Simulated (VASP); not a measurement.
A run of VASP 6.6.1 is set up as follows.

File INCAR:

```
PREC = Accurate
ENCUT = 520
EDIFF = 1E-7
ISMEAR = -1
SIGMA = 0.05
LREAL = Auto
LASPH = True
NELM = 100
ALGO = Fast
ISIF = 2
LWAVE = False
LCHARG = False
GGA = PE
NBANDS = 72
```

The input KPOINTS:

```
Automatic mesh
0
Gamma
  2 2 2
```

POSCAR

```
Na8Al7Si8
1.0
    8.1878860000      0.0000000000      0.0000000000
    0.0000000000      8.1878860000      0.0000000000
    0.0000000000      0.0000000000      7.3057320000
Al Si Na
7 8 8
Direct
    0.3707105839      0.1242545390     -0.0132316652
    0.1343923206      0.3795221379      0.0054845976
    0.1875506083      0.8137767184     -0.0009740297
    0.8791857874      0.1221643780     -0.0009359774
    0.6165543829      0.3847938283     -0.0009344717
    0.8770946493      0.6306217502      0.0113697026
    0.6218388971      0.8669572341     -0.0073505297
    0.1271312278      0.1103016090      0.2020703743
    0.3734062736      0.3843144616      0.7885605440
    0.1227221532      0.6126486128      0.2314486762
    0.3887203608      0.8786572016      0.7666738939
    0.6202643759      0.1234892621      0.1997504152
    0.8778567508      0.3810815148      0.7983755769
    0.6170580538      0.6279427926      0.2095805047
    0.8910855623      0.8742053810      0.7960709481
    0.1264028346      0.1287310302      0.6320601413
    0.3747778120      0.3736099892      0.3640965751
    0.1233034998      0.6228105765      0.6349497901
    0.3785119871      0.8780326204      0.3631478680
    0.6280910604      0.1329140391      0.6323466286
    0.8684443091      0.3732646009      0.3657730670
    0.6277467713      0.6265950698      0.6340396828
    0.8726378213      0.8749632078      0.3660711890
```

Potentials or basis: VASP PAW PBE potentials, release 64 (Al, Si, Na_pv).

Command:

```bash
$ cat potpaw_PBE.64/Al/POTCAR potpaw_PBE.64/Si/POTCAR potpaw_PBE.64/Na_pv/POTCAR > POTCAR
$ mpirun -np 1 vasp_std > vasp.out
```

**Question.** Predict the band gap on the k mesh.

**Answer.** None (metal or under the smearing width).

**Question.** Predict the pressure.

**Answer.** 0.2 GPa.

**Question.** What does it give for the largest force?

**Answer.** 1.063 eV/Å.

Stress tensor (GPa, compression positive):
```
-0.45  0.08 -0.10
 0.08 -0.45 -0.10
-0.10 -0.10  1.55
```

Caveat: the k mesh is coarse (spacing up to 0.43 Å⁻¹), so the values aren't converged.

Time and hardware: the PBE single point behind this (23 atoms in its input) took 11 min on one MPI rank of Intel Xeon Platinum 8259CL (Skylake/Cascade Lake). The host was shared with other jobs, which can slow a run.
